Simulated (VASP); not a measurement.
# CaZrF6 (Fm-3m) in VASP: single point with PBEsol+D3(BJ)

Aim: the single point of CaZrF6 with PBEsol+D3(BJ).

All numbers are computed with VASP 6.6.1; they aren't measurements. Logs are shortened: lines on timing, memory, paths and dates and some standing lists are left out, and cuts for length are marked.

### 1 The cell of the first run

Symmetry: Fm-3m, No. 225, cubic system. Conventional cell: a = 8.537 Å, b = 8.537 Å, c = 8.537 Å, α = 90.00°, β = 90.00°, γ = 90.00°. Ca (site symmetry m-3m) has 6 F at 2.25 Å within 3.0 Å. Within 2.7 Å of Zr (site symmetry m-3m) lie 6 F at 2.02 Å. F (site symmetry 4mm) has 1 Zr at 2.02 Å and 1 Ca at 2.25 Å within 2.7 Å.

### 2 Single point, PBEsol+D3(BJ)

File INCAR:

```
ALGO = Normal
EDIFF = 1E-6
ENCUT = 520
GGA = PS
ISIF = 2
ISMEAR = 0
IVDW = 12
LASPH = T
LCHARG = F
LREAL = F
LWAVE = F
NBANDS = 42
NELM = 80
PREC = Accurate
SIGMA = 0.01
```

File KPOINTS:

```
k-points
0
Gamma
  3 3 3
```

File POSCAR:

```
CaZrF6
1.0
    0.0000000000      4.2683500000      4.2683500000
    4.2683500000      0.0000000000      4.2683500000
    4.2683500000      4.2683500000      0.0000000000
Ca Zr F
1 1 6
Direct
    0.5000000000      0.5000000000      0.5000000000
    0.0000000000      0.0000000000      0.0000000000
    0.7638120000      0.2361880000      0.2361880000
    0.2361880000      0.7638120000      0.7638120000
    0.2361880000      0.7638120000      0.2361880000
    0.7638120000      0.2361880000      0.7638120000
    0.2361880000      0.2361880000      0.7638120000
    0.7638120000      0.7638120000      0.2361880000
```

Potentials or basis: VASP PAW PBE potentials, release 64 (Ca_sv, Zr_sv, F).

Launch:

```sh
> cat potpaw_PBE.64/Ca_sv/POTCAR potpaw_PBE.64/Zr_sv/POTCAR potpaw_PBE.64/F/POTCAR > POTCAR
> mpirun -np 1 vasp_std > vasp.out
```

OUTCAR:

```text
EDIFF = 1E-6
   ENCUT = 520
   GGA = PS
   ISIF = 2
   ISMEAR = 0
   IVDW = 12
   LASPH = T
   LREAL = F
   NELM = 80
   PREC = Accurate
 IVDW          = 12

 ion  position               nearest neighbor table
   1  0.500  0.500  0.500-   3 2.25   4 2.25   5 2.25   6 2.25   7 2.25   8 2.25
   2  0.000  0.000  0.000-   3 2.02   4 2.02   5 2.02   6 2.02   7 2.02   8 2.02
   3  0.764  0.236  0.236-   2 2.02   1 2.25
   4  0.236  0.764  0.764-   2 2.02   1 2.25
   5  0.236  0.764  0.236-   2 2.02   1 2.25
   6  0.764  0.236  0.764-   2 2.02   1 2.25
   7  0.236  0.236  0.764-   2 2.02   1 2.25
   8  0.764  0.764  0.236-   2 2.02   1 2.25

  LATTYP: Found a face centered cubic cell.
 ALAT       =     8.5367000000

  Lattice vectors:

 A1 = (   0.0000000000,   4.2683500000,   4.2683500000)
 A2 = (   4.2683500000,   0.0000000000,   4.2683500000)
 A3 = (   4.2683500000,   4.2683500000,   0.0000000000)

Analysis of symmetry for initial positions (statically):
=====================================================================
 Subroutine PRICEL returns:
 Original cell was already a primitive cell.

 Routine SETGRP: Setting up the symmetry group for a
 face centered cubic supercell.

 Subroutine GETGRP returns: Found 48 space group operations
 (whereof 48 operations were pure point group operations)
 out of a pool of 48 trial point group operations.

The static configuration has the point symmetry O_h .

Analysis of symmetry for dynamics (positions and initial velocities):
=====================================================================
 Subroutine PRICEL returns:
 Original cell was already a primitive cell.

 Routine SETGRP: Setting up the symmetry group for a
 face centered cubic supercell.

 Subroutine GETGRP returns: Found 48 space group operations
 (whereof 48 operations were pure point group operations)
 out of a pool of 48 trial point group operations.

The dynamic configuration has the point symmetry O_h .

 Subroutine INISYM returns: Found 48 space group operations
 (whereof 48 operations are pure point group operations),
 and found     1 'primitive' translations

----------------------------------------------------------------------------------------

                                     Primitive cell

  volume of cell :     155.5285

  direct lattice vectors                    reciprocal lattice vectors
     0.000000000  4.268350000  4.268350000    -0.117141284  0.117141284  0.117141284
     4.268350000  0.000000000  4.268350000     0.117141284 -0.117141284  0.117141284
     4.268350000  4.268350000  0.000000000     0.117141284  0.117141284 -0.117141284

  length of vectors
     6.036358459  6.036358459  6.036358459     0.202894656  0.202894656  0.202894656

  position of ions in fractional coordinates (direct lattice)
     0.500000000  0.500000000  0.500000000
     0.000000000  0.000000000  0.000000000
     0.763812000  0.236188000  0.236188000
     0.236188000  0.763812000  0.763812000
     0.236188000  0.763812000  0.236188000
     0.763812000  0.236188000  0.763812000
     0.236188000  0.236188000  0.763812000
     0.763812000  0.763812000  0.236188000

  ion indices of the primitive-cell ions
   primitive index   ion index
                 1           1
                 2           2
                 3           3
                 4           4
                 5           5
                 6           6
                 7           7
                 8           8

----------------------------------------------------------------------------------------

 KPOINTS: k-points

Automatic generation of k-mesh.
 Grid dimensions read from file:
 generate k-points for:    3    3    3

 Generating k-lattice:

  Cartesian coordinates                     Fractional coordinates (reciprocal lattice)
    -0.039047095  0.039047095  0.039047095     0.333333333  0.000000000  0.000000000
     0.039047095 -0.039047095  0.039047095     0.000000000  0.333333333  0.000000000
     0.039047095  0.039047095 -0.039047095     0.000000000  0.000000000  0.333333333

  Length of vectors
     0.067631552  0.067631552  0.067631552

  Shift w.r.t. Gamma in fractional coordinates (k-lattice)
     0.000000000  0.000000000  0.000000000

 Subroutine IBZKPT returns following result:
 ===========================================

 Found      4 irreducible k-points:

 Following reciprocal coordinates:
            Coordinates               Weight
  0.000000  0.000000  0.000000      1.000000
  0.333333  0.000000  0.000000      8.000000
  0.333333  0.333333  0.000000      6.000000
 -0.333333  0.333333  0.000000     12.000000
   k-points           NKPTS =      4   k-points in BZ     NKDIM =      4   number of bands    NBANDS=     42
   number of dos      NEDOS =    301   number of ions     NIONS =      8
   total plane-waves  NPLWV = 110592
   dimension x,y,z NGX =    48 NGY =   48 NGZ =   48
   dimension x,y,z NGXF=    96 NGYF=   96 NGZF=   96
   ions per type =               1   1   6
   NGX,Y,Z   is equivalent  to a cutoff of  13.22, 13.22, 13.22 a.u.
   NGXF,Y,Z  is equivalent  to a cutoff of  26.44, 26.44, 26.44 a.u.
 SYSTEM =  unknown system
   PREC   = accura    normal or accurate (medium, high low for compatibility)
   ISTART =      0    job   : 0-new  1-cont  2-samecut
   ICHARG =      2    charge: 1-file 2-atom 10-const
   ISPIN  =      1    spin polarized calculation?
   LNONCOLLINEAR =      F non collinear calculations
   LSORBIT =      F    spin-orbit coupling
   LASPH  =      T    aspherical Exc in radial PAW
   ENCUT  =  520.0 eV  38.22 Ry    6.18 a.u.  11.22 11.22 11.22*2*pi/ulx,y,z
   NELM   =     80;   NELMIN=  2; NELMDL= -5     # of ELM steps
   EDIFF  = 0.1E-05   stopping-criterion for ELM
   LREAL  =      F    real-space projection
   EDIFFG = 0.1E-04   stopping-criterion for IOM
   NSW    =      0    number of steps for IOM
   IBRION =     -1    ionic relax: 0-MD 1-quasi-New 2-CG
   NFREE  =      0    steps in history (QN), initial steepest desc. (CG)
   ISIF   =      2    stress and relaxation
   ISYM   =      2    0-nonsym 1-usesym 2-fastsym
   POTIM  = 0.5000    time-step for ionic-motion
   TEBEG  =    0.0;   TEEND  =   0.0 temperature during run
   PSTRESS=    0.0 pullay stress
   NELECT =      64.0000    total number of electrons
   NUPDOWN=      -1.0000    fix difference up-down
   EMIN   =  10.00;   EMAX   =-10.00  energy-range for DOS
   EFERMI =   0.00;   METHOD = LEGACY
   ISMEAR =     0;   SIGMA  =   0.01  broadening in eV -4-tet -1-fermi 0-gaus
   EFERMI_NEDOS =   21; number of points for ismear=-14 and -15
   IALGO  =     38    algorithm
   IMIX   =      4    mixing-type and parameters
     AMIX     =   0.40;   BMIX     =  1.00
     AMIX_MAG =   1.60;   BMIX_MAG =  1.00
  volume/ion in A,a.u.               =      19.44       131.19
  Fermi-wavevector in a.u.,A,eV,Ry     =   1.217675  2.301073 20.173806  1.482733
  Thomas-Fermi vector in A             =   2.352988
   LORBIT       =      0    0 simple, 1 ext, 2 COOP (PROOUT), +10 PAW based schemes
   GGA     = PS    functional components
   LHFCALC =     F    Hartree Fock is set to
   AEXX    =    0.0000 exact exchange contribution
   IVDW    =    12    specifies the selected vdW correction
   LEPSILON=     F    determine dielectric tensor
   LRPA    =     F    only Hartree local field effects (RPA)
 non-spin polarized calculation
 Gauss-broadening in eV      SIGMA  =   0.01
  energy-cutoff  :      520.00
  volume of cell :      155.53
 maximum number of plane-waves:      4279
 NGX is ok and might be reduce to    48
   NGX = 23   NGY = 23   NGZ = 23

 number of electron      64.0000011 magnetization

 Free energy of the ion-electron system (eV)
  ---------------------------------------------------
  ext. energy  EPLUGINS =         0.00000000
  ---------------------------------------------------
  free energy    TOTEN  =       -53.67578023 eV

  energy without entropy =      -53.67578023  energy(sigma->0) =      -53.67578023

 E-fermi :  -3.6200     XC(G=0):  -7.5817

 val. band max:       -3.6906782614   @ k =   0.0000   0.0000   0.0000
 cond. band min:       3.2416979238   @ k =   0.0000   0.0000   0.0000
 fundamental gap:      6.9323761852
 Fermi energy:        -3.6200486642

 k-point     1 :       0.0000    0.0000    0.0000
  band No.  band energies     occupation
      1     -49.4959      2.00000
      2     -39.0458      2.00000
      3     -28.1176      2.00000
      4     -28.1176      2.00000
      5     -28.1176      2.00000
      6     -23.2623      2.00000
[... 34 lines left out ...]
     41       6.3638      0.00000
     42       7.9986      0.00000

 k-point     2 :       0.3333    0.0000    0.0000
  band No.  band energies     occupation
      1     -49.4959      2.00000
      2     -39.0458      2.00000
      3     -28.1166      2.00000
      4     -28.1151      2.00000
      5     -28.1151      2.00000
      6     -23.3776      2.00000
[... 34 lines left out ...]
     41       6.8022      0.00000
     42       7.2376      0.00000

 k-point     3 :       0.3333    0.3333    0.0000
  band No.  band energies     occupation
      1     -49.4959      2.00000
      2     -39.0458      2.00000
      3     -28.1181      2.00000
      4     -28.1181      2.00000
      5     -28.1162      2.00000
      6     -23.3665      2.00000
[... 34 lines left out ...]
     41       6.7763      0.00000
     42       7.5748      0.00000

 k-point     4 :      -0.3333    0.3333    0.0000
  band No.  band energies     occupation
      1     -49.4959      2.00000
      2     -39.0458      2.00000
      3     -28.1188      2.00000
      4     -28.1164      2.00000
      5     -28.1154      2.00000
      6     -23.3720      2.00000
[... 34 lines left out ...]
     41       6.8533      0.00000
     42       6.8870      0.00000

------------------------ aborting loop because EDIFF is reached ----------------------------------------

 Edisp (eV)   -0.62121

 E8    (eV) :    -0.3944

  FORCE on cell =-STRESS in cart. coord.  units (eV):
  Direction    XX          YY          ZZ          XY          YZ          ZX
  --------------------------------------------------------------------------------------
  -------------------------------------------------------------------------------------
  Total      -1.20064    -1.20064    -1.20064    -0.00000     0.00000    -0.00000
  in kB     -12.36844   -12.36844   -12.36844    -0.00000     0.00000    -0.00000
  external pressure =      -12.37 kB  Pullay stress =        0.00 kB

 VOLUME and BASIS-vectors are now :
 -----------------------------------------------------------------------------
  energy-cutoff  :      520.00
  volume of cell :      155.53
      direct lattice vectors                 reciprocal lattice vectors
     0.000000000  4.268350000  4.268350000    -0.117141284  0.117141284  0.117141284
     4.268350000  0.000000000  4.268350000     0.117141284 -0.117141284  0.117141284
     4.268350000  4.268350000  0.000000000     0.117141284  0.117141284 -0.117141284

 POSITION                                       TOTAL-FORCE (eV/Angst)
 -----------------------------------------------------------------------------------
      4.26835      4.26835      4.26835         0.000000      0.000000     -0.000000
      0.00000      0.00000      0.00000        -0.000000      0.000000     -0.000000
      2.01627      4.26835      4.26835        -0.060355      0.000000     -0.000000
      6.52043      4.26835      4.26835         0.060355      0.000000     -0.000000
      4.26835      2.01627      4.26835         0.000000     -0.060355     -0.000000
      4.26835      6.52043      4.26835         0.000000      0.060355     -0.000000
      4.26835      4.26835      2.01627         0.000000      0.000000     -0.060355
      4.26835      4.26835      6.52043         0.000000      0.000000      0.060355
 -----------------------------------------------------------------------------------
    total drift:                                0.000000      0.000000      0.000000

  FREE ENERGIE OF THE ION-ELECTRON SYSTEM (eV)
  ---------------------------------------------------
  free  energy   TOTEN  =       -54.2969926505 eV

  energy  without entropy=      -54.2969926505  energy(sigma->0) =      -54.29699265
```

It took 29 s on 1 thread of AMD EPYC 7R13 (Zen 3), shared host; peak memory 0.3 GiB.

Results:

```yaml
Free_energy: -54.2970 eV
Pressure: -1.2 GPa
Largest_force: 0.060 eV/Å
Band_gap_on_the_k_mesh: 6.93 eV, direct
Dispersion_energy_per_atom: -0.078 eV
```

Forces on the atoms (eV/Å):
```
Ca   0.000  0.000  0.000
Zr   0.000  0.000  0.000
F   -0.060  0.000  0.000
F    0.060  0.000  0.000
F    0.000 -0.060  0.000
F    0.000  0.060  0.000
F    0.000  0.000 -0.060
F    0.000  0.000  0.060
```

Caveat: the k points lie up to 0.42 Å⁻¹ apart; three body term missing; the PAW data sets were made with another functional, which shifts forces and pressure a little.
